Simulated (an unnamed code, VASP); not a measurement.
# Cross-check of CuI between VASP and the unnamed code, part 2 of 3

Wanted: the spread between two codes on one cell, functional and k mesh. The cell is taken from a series of VASP runs on this material, whose earlier steps may have relaxed, scaled or displaced it; both programs get it as it stands.

VASP 6.6.1 and the unnamed code.

So far: The structure; the unnamed code: zone-centre phonons, LDA.

## (3) VASP: zone-centre phonons, LDA

Level of this step: LDA; plane waves and PAW (I, Cu) (VASP).

The same cell, functional (in two slightly different forms) and mesh now go to VASP, with its own data sets and cutoff.

Lines of VASP's logs that name or quote its potential files are left out.

Input file INCAR:

```
SYSTEM = CuI
PREC = Accurate
ENCUT = 450
EDIFF = 1E-08
NELM = 100
ISMEAR = 0
SIGMA = 0.03
LREAL = .FALSE.
ALGO = Normal
GGA = CA
NBANDS = 15
LASPH = .TRUE.
LORBIT = 11
LWAVE = .FALSE.
LCHARG = .FALSE.
KPAR = 4
IBRION = 8
LEPSILON = .TRUE.
LPEAD = .TRUE.
ISIF = 2
```

Input file POSCAR:

```
CuI
1.0
    0.0000000000      3.0160000000      3.0160000000
    3.0160000000      0.0000000000      3.0160000000
    3.0160000000      3.0160000000      0.0000000000
I Cu
1 1
Direct
    0.0000000000      0.0000000000      0.0000000000
    0.7500000000      0.7500000000      0.7500000000
```

Input file KPOINTS:

```
Automatic mesh
0
Gamma
10 10 10
0 0 0
```

Potentials, in the order of the species: I and Cu (LDA family, release 64).

Launch:

```
$ mpirun -np 4 vasp_std
```

Numbers of over 12 decimals in the logs are rounded to 6 here.

The log of the run:

```text
[banner, memory and clock lines left out]
running    4 mpi-ranks, on    1 nodes
 distrk:  each k-point on    1 cores,    4 groups
 distr:  one band on    1 cores,    1 groups

 POSCAR found type information on POSCAR I Cu
 POSCAR found :  2 types and       2 ions
 LDA part: xc-table for (Slater(with rela. corr.)+CA(PZ))
 , standard interpolation
 POSCAR, INCAR and KPOINTS ok, starting setup
 FFT: planning ... GRIDC
 FFT: planning ... GRID_SOFT
 FFT: planning ... GRID
 WAVECAR not read
 entering main loop
       N       E                     dE             d eps       ncg     rms          rms(c)
DAV:   1     0.893509801595E+02    0.89351E+02   -0.67390E+03  1410   0.113E+03
DAV:   2    -0.132496074929E+01   -0.90676E+02   -0.82955E+02  1445   0.227E+02
DAV:   3    -0.704668635771E+01   -0.57217E+01   -0.56315E+01  1950   0.622E+01
DAV:   4    -0.720323423292E+01   -0.15655E+00   -0.15648E+00  1600   0.982E+00
DAV:   5    -0.721174892222E+01   -0.85147E-02   -0.85144E-02  2218   0.257E+00    0.573E+00
DAV:   6    -0.712161938035E+01    0.90130E-01   -0.34168E+00  1460   0.520E+01    0.359E+00
DAV:   7    -0.694525390562E+01    0.17637E+00   -0.80708E-01  1557   0.317E+01    0.172E+00
DAV:   8    -0.694318475176E+01    0.20692E-02   -0.45539E-02  2189   0.333E+00    0.494E-01
DAV:   9    -0.694011032522E+01    0.30744E-02   -0.82984E-03  1747   0.277E+00    0.258E-01
DAV:  10    -0.694009037410E+01    0.19951E-04   -0.52064E-04  2297   0.172E-01    0.170E-01
DAV:  11    -0.693993397208E+01    0.15640E-03   -0.90270E-04  1809   0.100E+00    0.336E-02
DAV:  12    -0.693993648013E+01   -0.25080E-05   -0.10024E-04  2025   0.135E-01    0.396E-02
DAV:  13    -0.693993522212E+01    0.12580E-05   -0.24296E-06  2290   0.160E-02    0.234E-02
DAV:  14    -0.693993374298E+01    0.14791E-05   -0.29592E-06  2219   0.440E-02    0.562E-03
DAV:  15    -0.693993371791E+01    0.25070E-07   -0.63321E-07  2255   0.104E-02    0.468E-03
DAV:  16    -0.693993368886E+01    0.29046E-07   -0.88252E-08  1919   0.936E-03    0.224E-04
DAV:  17    -0.693993368962E+01   -0.75875E-09   -0.67950E-09   950   0.114E-03
   1 F= -.69399337E+01 E0= -.69399337E+01  d E =-.303613E-23
 Linear response reoptimize wavefunctions to high precision
DAV:   1    -0.693993368933E+01    0.28808E-09   -0.66678E-09  1732   0.221E-03
DAV:   2    -0.693993368932E+01    0.10914E-10   -0.20544E-10   922   0.111E-04
 Linear response to external field (no local field effect), progress :
  Direction:   1
       N       E                     dE             d eps       ncg     rms          rms(c)
RMM:   1    -0.439953397403E+00   -0.43995E+00    0.71677E-01   861   0.198E+01
RMM:   2    -0.971860397328E+00   -0.53191E+00    0.14514E-01  1168   0.277E+00
RMM:   3    -0.100498680742E+01   -0.33126E-01    0.14847E-03  1234   0.117E+00
RMM:   4    -0.100871735861E+01   -0.37306E-02   -0.22877E-03  1345   0.423E-01
RMM:   5    -0.100911031740E+01   -0.39296E-03   -0.55763E-04  1308   0.124E-01
RMM:   6    -0.100912049487E+01   -0.10177E-04   -0.40072E-05  1300   0.396E-02
RMM:   7    -0.100912168134E+01   -0.11865E-05   -0.58486E-06  1342   0.141E-02
RMM:   8    -0.100912186102E+01   -0.17968E-06   -0.85235E-07  1252   0.529E-03
RMM:   9    -0.100912187179E+01   -0.10770E-07    0.51711E-08  1181   0.182E-03
RMM:  10    -0.100912188903E+01   -0.17242E-07    0.20291E-08   960   0.631E-04
RMM:  11    -0.100912189297E+01   -0.39377E-08   -0.31829E-09   617   0.266E-04
 change of polarisation eV/A/(eV/A) component  1 :     2.018     0.838     0.240
 dielectric tensor                  component  1 :     7.656     2.763     0.791
 Linear response to external field (no local field effect), progress :
  Direction:   2
       N       E                     dE             d eps       ncg     rms          rms(c)
RMM:   1    -0.471188419250E+00   -0.47119E+00    0.93111E-01   859   0.196E+01
RMM:   2    -0.106015841992E+01   -0.58897E+00    0.15915E-01  1184   0.285E+00
RMM:   3    -0.109656026099E+01   -0.36402E-01   -0.18674E-03  1246   0.121E+00
RMM:   4    -0.110067025953E+01   -0.41100E-02   -0.20091E-03  1342   0.412E-01
RMM:   5    -0.110108979281E+01   -0.41953E-03   -0.63194E-04  1312   0.127E-01
RMM:   6    -0.110110204447E+01   -0.12252E-04   -0.44659E-05  1298   0.396E-02
RMM:   7    -0.110110330624E+01   -0.12618E-05   -0.51272E-06  1342   0.143E-02
RMM:   8    -0.110110358851E+01   -0.28227E-06   -0.71404E-07  1259   0.513E-03
RMM:   9    -0.110110361969E+01   -0.31188E-07    0.12448E-08  1172   0.163E-03
RMM:  10    -0.110110363710E+01   -0.17402E-07   -0.46611E-08   978   0.576E-04
RMM:  11    -0.110110363827E+01   -0.11716E-08   -0.46562E-08   656   0.234E-04
 change of polarisation eV/A/(eV/A) component  2 :     0.838     2.202    -0.361
 dielectric tensor                  component  2 :     2.763     8.263    -1.190
 Linear response to external field (no local field effect), progress :
  Direction:   3
       N       E                     dE             d eps       ncg     rms          rms(c)
RMM:   1    -0.301730699042E+00   -0.30173E+00    0.27349E-01   860   0.167E+01
RMM:   2    -0.592912557211E+00   -0.29118E+00    0.69261E-02  1132   0.227E+00
RMM:   3    -0.612433457214E+00   -0.19521E-01   -0.76216E-03  1239   0.864E-01
RMM:   4    -0.613744622038E+00   -0.13112E-02   -0.18650E-03  1344   0.285E-01
[...]
N       E                     dE             d eps       ncg     rms          rms(c)
RMM:   1    -0.403605613350E+00   -0.40361E+00    0.64654E-01  3099   0.187E+01
RMM:   2    -0.874876422530E+00   -0.47127E+00    0.12313E-01  4196   0.264E+00    0.136E+00
RMM:   3    -0.858609192659E+00    0.16267E-01   -0.24285E-02  7963   0.158E+00    0.801E-01
RMM:   4    -0.872937159487E+00   -0.14328E-01   -0.48025E-02  9568   0.127E+00    0.170E-01
RMM:   5    -0.875184347317E+00   -0.22472E-02   -0.25651E-03  8566   0.334E-01    0.805E-02
RMM:   6    -0.880200496139E+00   -0.50161E-02   -0.40440E-04  8880   0.150E-01    0.252E-02
RMM:   7    -0.879869287468E+00    0.33121E-03   -0.16890E-05  8665   0.520E-02    0.227E-02
RMM:   8    -0.880186344289E+00   -0.31706E-03   -0.30114E-05  8215   0.290E-02    0.116E-02
RMM:   9    -0.880331689751E+00   -0.14535E-03    0.32364E-05  8608   0.147E-02    0.798E-03
RMM:  10    -0.880315513360E+00    0.16176E-04   -0.11044E-06  9531   0.571E-03    0.176E-03
RMM:  11    -0.880320595458E+00   -0.50821E-05    0.11234E-06  9089   0.180E-03    0.664E-04
RMM:  12    -0.880325920389E+00   -0.53249E-05    0.51727E-10  9303   0.657E-04    0.286E-04
RMM:  13    -0.880327096109E+00   -0.11757E-05   -0.20134E-07  9007   0.290E-04    0.677E-05
RMM:  14    -0.880328522965E+00   -0.14269E-05    0.25829E-07  7888   0.156E-04    0.152E-05
RMM:  15    -0.880328645108E+00   -0.12214E-06   -0.86779E-08  5509   0.105E-04    0.393E-06
 change of polarisation eV/A/(eV/A) component  2 :     0.294     1.678     0.138
 dielectric tensor                  component  2 :     0.971     6.535     0.455
 Linear response to external field, progress :
  Direction:   3
       N       E                     dE             d eps       ncg     rms          rms(c)
RMM:   1    -0.405421473767E+00   -0.40542E+00    0.62845E-01  3097   0.187E+01
RMM:   2    -0.874873714624E+00   -0.46945E+00    0.12344E-01  4196   0.264E+00    0.136E+00
RMM:   3    -0.858607324112E+00    0.16266E-01   -0.24259E-02  7959   0.158E+00    0.801E-01
RMM:   4    -0.872922376751E+00   -0.14315E-01   -0.47890E-02  9571   0.127E+00    0.169E-01
RMM:   5    -0.875194765741E+00   -0.22724E-02   -0.25765E-03  8565   0.335E-01    0.806E-02
RMM:   6    -0.880192038703E+00   -0.49973E-02   -0.41282E-04  8858   0.153E-01    0.253E-02
RMM:   7    -0.879938979245E+00    0.25306E-03    0.62258E-05  8307   0.594E-02    0.247E-02
RMM:   8    -0.880086822238E+00   -0.14784E-03   -0.37650E-05  8125   0.335E-02    0.132E-02
RMM:   9    -0.880335576916E+00   -0.24875E-03   -0.39388E-06  9523   0.151E-02    0.672E-03
RMM:  10    -0.880326964044E+00    0.86129E-05    0.21306E-06  9241   0.415E-03    0.165E-03
RMM:  11    -0.880321169678E+00    0.57944E-05   -0.27210E-07  8934   0.177E-03    0.626E-04
RMM:  12    -0.880327137909E+00   -0.59682E-05    0.10812E-07  9341   0.707E-04    0.237E-04
RMM:  13    -0.880328096996E+00   -0.95909E-06    0.50983E-08  8981   0.301E-04    0.809E-05
RMM:  14    -0.880329458396E+00   -0.13614E-05    0.52803E-08  7625   0.157E-04    0.148E-05
RMM:  15    -0.880329470062E+00   -0.11666E-07    0.74658E-08  5588   0.107E-04    0.101E-05
RMM:  16    -0.880329516404E+00   -0.46342E-07   -0.94446E-09  4588   0.956E-05    0.242E-06
 change of polarisation eV/A/(eV/A) component  3 :     0.236     0.271     1.678
 dielectric tensor                  component  3 :     0.778     0.892     6.535
 Linear response DOF=           2
 Linear response progress:
  Degree of freedom:   1/  2
       N       E                     dE             d eps       ncg     rms          rms(c)
RMM:   1    -0.782270166197E-01   -0.78227E-01    0.81124E-02 11780   0.215E+00
RMM:   2    -0.784632056832E-01   -0.23619E-03   -0.62126E-03  7995   0.890E-01    0.103E-01
RMM:   3    -0.789761951442E-01   -0.51299E-03   -0.21711E-03  8980   0.303E-01    0.474E-02
RMM:   4    -0.790188086988E-01   -0.42614E-04   -0.18707E-04  9027   0.893E-02    0.457E-02
RMM:   5    -0.790602251909E-01   -0.41416E-04   -0.24554E-05  8852   0.346E-02    0.444E-03
RMM:   6    -0.790489263211E-01    0.11299E-04   -0.25012E-06  8893   0.103E-02    0.130E-03
RMM:   7    -0.790390378558E-01    0.98885E-05   -0.35290E-07  9214   0.391E-03    0.636E-04
RMM:   8    -0.790362073034E-01    0.28306E-05   -0.56764E-08  9240   0.134E-03    0.562E-04
RMM:   9    -0.790364369297E-01   -0.22963E-06   -0.20837E-08  9362   0.522E-04    0.275E-04
RMM:  10    -0.790363095000E-01    0.12743E-06   -0.84614E-09  9090   0.227E-04    0.762E-05
RMM:  11    -0.790361512861E-01    0.15821E-06   -0.57285E-09  8836   0.124E-04    0.836E-05
RMM:  12    -0.790361532619E-01   -0.19757E-08   -0.23683E-09  9201   0.725E-05    0.203E-05
 first order change of Fermi-energy   0.28781E-03
 force on displaced ion       1 direction 1 :  -2.311   0.000   0.000
 Born effective charge ion    1 direction 1 :  -1.095   0.000   0.000
 Linear response progress:
  Degree of freedom:   2/  2
       N       E                     dE             d eps       ncg     rms          rms(c)
RMM:   1    -0.247122268466E+00   -0.24712E+00   -0.12399E-01  7388   0.479E+00
RMM:   2    -0.247361333906E+00   -0.23907E-03   -0.78544E-03  7185   0.972E-01    0.758E-02
RMM:   3    -0.247640121866E+00   -0.27879E-03   -0.86192E-04  8015   0.229E-01    0.431E-02
RMM:   4    -0.247865156988E+00   -0.22504E-03   -0.67709E-05  8462   0.646E-02    0.401E-03
RMM:   5    -0.247880526169E+00   -0.15369E-04   -0.47027E-06  8579   0.174E-02    0.343E-03
RMM:   6    -0.247877897348E+00    0.26288E-05   -0.54410E-07  8685   0.620E-03    0.129E-03
RMM:   7    -0.247882044231E+00   -0.41469E-05   -0.10137E-07  8740   0.268E-03    0.812E-04
RMM:   8    -0.247880634884E+00    0.14093E-05   -0.17186E-08  8611   0.936E-04    0.340E-04
RMM:   9    -0.247880031109E+00    0.60378E-06   -0.50393E-09  8814   0.402E-04    0.123E-04
RMM:  10    -0.247880072152E+00   -0.41044E-07   -0.37142E-09  8262   0.183E-04    0.280E-05
RMM:  11    -0.247880174173E+00   -0.10202E-06   -0.43044E-09  8741   0.102E-04    0.114E-05
RMM:  12    -0.247880190146E+00   -0.15973E-07   -0.44193E-09  9016   0.685E-05    0.257E-06
RMM:  13    -0.247880203890E+00   -0.13744E-07   -0.49670E-09  8666   0.583E-05    0.130E-06
RMM:  14    -0.247880206719E+00   -0.28290E-08   -0.46394E-09  8000   0.569E-05    0.371E-07
 first order change of Fermi-energy  -0.49510E-04
 force on displaced ion       2 direction 1 :  -2.346   0.000   0.000
 Born effective charge ion    2 direction 1 :   1.094   0.000   0.000
 Born effective charges drift removed
 Linear response finished
```

Hardware: 4 MPI ranks of AMD EPYC 9R14 (Zen 4), shared host.

OUTCAR, selected parts (step 3):

```text
ion  position               nearest neighbor table
   1  0.000  0.000  0.000-   2 2.61   2 2.61   2 2.61   2 2.61
   2  0.750  0.750  0.750-   1 2.61   1 2.61   1 2.61   1 2.61

  LATTYP: Found a face centered cubic cell.
 ALAT       =     6.0320000000

 Subroutine GETGRP returns: Found 24 space group operations
 (whereof 24 operations were pure point group operations)

The static configuration has the point symmetry T_d .

 Found     47 irreducible k-points:

   k-points           NKPTS =     47   k-points in BZ     NKDIM =     47   number of bands    NBANDS=     15

   dimension x,y,z NGX =    30 NGY =   30 NGZ =   30
   dimension x,y,z NGXF=    60 NGYF=   60 NGZF=   60

   ENCUT  =  450.0 eV  33.07 Ry    5.75 a.u.   7.38  7.38  7.38*2*pi/ulx,y,z

   NELECT =      18.0000    total number of electrons

 k-points in reciprocal lattice and weights: Automatic mesh
   0.00000000  0.00000000  0.00000000       0.001
   0.10000000  0.00000000  0.00000000       0.008
   0.20000000  0.00000000  0.00000000       0.008
   0.30000000  0.00000000  0.00000000       0.008
   0.40000000  0.00000000  0.00000000       0.008
   0.50000000  0.00000000  0.00000000       0.004
   0.10000000  0.10000000  0.00000000       0.006
   0.20000000  0.10000000  0.00000000       0.024
   0.30000000  0.10000000  0.00000000       0.024
[...]
-0.30000000  0.40000000  0.20000000       0.024
  -0.30000000  0.50000000  0.20000000       0.012

 average (electrostatic) potential at core
       1 -92.8981       2 -66.7163

  Total       -1.3559131     -1.3559131     -1.3559131      0.0000000      0.0000000      0.0000000
  in kB      -39.5930023    -39.5930023    -39.5930023      0.0000000      0.0000000      0.0000000
  external PRESSURE =     -39.5930023 kB  Pullay stress =       0.0000000 kB

  energy-cutoff  :      450.00
  volume of cell :       54.87
      direct lattice vectors                 reciprocal lattice vectors
     0.000000000  3.016000000  3.016000000    -0.165782493  0.165782493  0.165782493
     3.016000000  0.000000000  3.016000000     0.165782493 -0.165782493  0.165782493
     3.016000000  3.016000000  0.000000000     0.165782493  0.165782493 -0.165782493

 POSITION                                       TOTAL-FORCE (eV/Angst)
 -----------------------------------------------------------------------------------
      0.00000      0.00000      0.00000         0.000000      0.000000      0.000000
      4.52400      4.52400      4.52400        -0.000000     -0.000000     -0.000000
 -----------------------------------------------------------------------------------
    total drift:                               -0.000000     -0.000000     -0.000000

 MACROSCOPIC STATIC DIELECTRIC TENSOR (including local field effects in DFT)
 ------------------------------------------------------
           6.534571     0.000000    -0.000000
           0.000000     6.534571     0.000000
          -0.000000    -0.000000     6.534571
 ------------------------------------------------------

 PIEZOELECTRIC TENSOR (including local field effects)  for field in x, y, z        (C/m^2)
          XX          YY          ZZ          XY          YZ          ZX
  --------------------------------------------------------------------------------
  x     0.00000    -0.00000     0.00000     0.00000    -0.34175     0.00000
  y     0.00000    -0.00000    -0.00000     0.00000    -0.00000    -0.34175
  z    -0.00000     0.00000     0.00000    -0.34175     0.00000     0.00000

 BORN EFFECTIVE CHARGES (including local field effects) (in |e|, cummulative output)
 ---------------------------------------------------------------------------------
 ion    1
    1    -1.09459     0.00000     0.00000
    2     0.00000    -1.09459    -0.00000
    3     0.00000    -0.00000    -1.09459
 ion    2
    1     1.09459    -0.00000    -0.00000
    2    -0.00000     1.09459     0.00000
    3     0.00000     0.00000     1.09459

 Eigenvectors and eigenvalues of the dynamical matrix
 ----------------------------------------------------

   1 f  =    3.670701 THz    23.063691 2PiTHz  122.441389 cm-1    15.180791 meV
             X         Y         Z           dx          dy          dz
      0.000000  0.000000  0.000000     0.574799   -0.000000    0.000000
      4.524000  4.524000  4.524000    -0.818295    0.000000    0.000000

   2 f  =    3.670701 THz    23.063691 2PiTHz  122.441389 cm-1    15.180791 meV
             X         Y         Z           dx          dy          dz
      0.000000  0.000000  0.000000    -0.000000   -0.574799   -0.000000
      4.524000  4.524000  4.524000     0.000000    0.818295   -0.000000

   3 f  =    3.670701 THz    23.063691 2PiTHz  122.441389 cm-1    15.180791 meV
             X         Y         Z           dx          dy          dz
      0.000000  0.000000  0.000000     0.000000    0.000000   -0.574799
      4.524000  4.524000  4.524000     0.000000    0.000000    0.818295

   4 f/i=    0.012740 THz     0.080047 2PiTHz    0.424958 cm-1     0.052688 meV
             X         Y         Z           dx          dy          dz
      0.000000  0.000000  0.000000    -0.777579    0.039422   -0.251839
      4.524000  4.524000  4.524000    -0.546198    0.027691   -0.176901

   5 f/i=    0.012740 THz     0.080047 2PiTHz    0.424958 cm-1     0.052688 meV
             X         Y         Z           dx          dy          dz
      0.000000  0.000000  0.000000    -0.033540   -0.817244   -0.024368
      4.524000  4.524000  4.524000    -0.023560   -0.574060   -0.017117

   6 f/i=    0.012740 THz     0.080047 2PiTHz    0.424958 cm-1     0.052688 meV
             X         Y         Z           dx          dy          dz
      0.000000  0.000000  0.000000    -0.252690   -0.012833    0.778196
      4.524000  4.524000  4.524000    -0.177498   -0.009014    0.546632

 MACROSCOPIC STATIC DIELECTRIC TENSOR IONIC CONTRIBUTION
 ------------------------------------------------------
           1.696774    -0.000000    -0.000000
          -0.000000     1.696774    -0.000000
          -0.000000    -0.000000     1.696774
 ------------------------------------------------------

 ELASTIC MODULI CONTR FROM IONIC RELAXATION (kBar)
 Direction    XX          YY          ZZ          XY          YZ          ZX
 --------------------------------------------------------------------------------
 XX          -0.0000     -0.0000      0.0000      0.0000     -0.0000      0.0000
 YY          -0.0000     -0.0000     -0.0000      0.0000      0.0000      0.0000
 ZZ           0.0000     -0.0000     -0.0000     -0.0000      0.0000      0.0000
 XY           0.0000      0.0000     -0.0000    -69.3494     -0.0000      0.0000
 YZ          -0.0000      0.0000      0.0000     -0.0000    -69.3494      0.0000
 ZX           0.0000      0.0000      0.0000      0.0000      0.0000    -69.3494
 --------------------------------------------------------------------------------

 PIEZOELECTRIC TENSOR IONIC CONTR  for field in x, y, z        (C/m^2)
          XX          YY          ZZ          XY          YZ          ZX
  --------------------------------------------------------------------------------
  x     0.00000    -0.00000    -0.00000     0.00000     0.32278    -0.00000
  y    -0.00000    -0.00000    -0.00000    -0.00000    -0.00000     0.32278
  z    -0.00000    -0.00000     0.00000     0.32278    -0.00000    -0.00000
```

## (4) Comparison

Known differences besides the potentials themselves: the two LDA forms differ slightly; the data sets hold 36 valence electrons in the unnamed code (default PAW (the set named soft_2) files) and 18 in VASP; the cutoff is 420 eV in the unnamed code and 450 eV in VASP; VASP's log shows a relativistic correction to its local exchange, the unnamed code's none. Total energies have different zeros and are not compared.

The two programs side by side:

```
                                     quantity  unnamed  VASP  difference
                                        ε∞ xx    6.70   6.53     +2.49 %
                                        ε∞ yy    6.70   6.53     +2.49 %
                                        ε∞ zz    6.70   6.53     +2.49 %
 Born charge of I1 (mean of the diagonal) (e)   -1.10  -1.09       -0.01
Born charge of Cu2 (mean of the diagonal) (e)    1.10   1.09       +0.01
                   optical mode 1 to 3 (cm⁻¹)   121.1  122.4     -1.07 %
```

Modes are paired by rising frequency and degeneracy, not by their patterns, so a pair may still set unlike modes beside each other.

(Continued in part 3 of 3.)

[Lines on the potential files, build, host, timing and source positions are cut from VASP's logs without a mark.]

[Logs are printed without paths, hosts, clocks, repeated set-up lines and the standing remarks that a program may print on its own settings, such as how far it seeks lower states.]

[Hosts, paths, dates, database ids (printed as entryN), source tags and the programs' standing remarks are cut or masked in the printed files.]
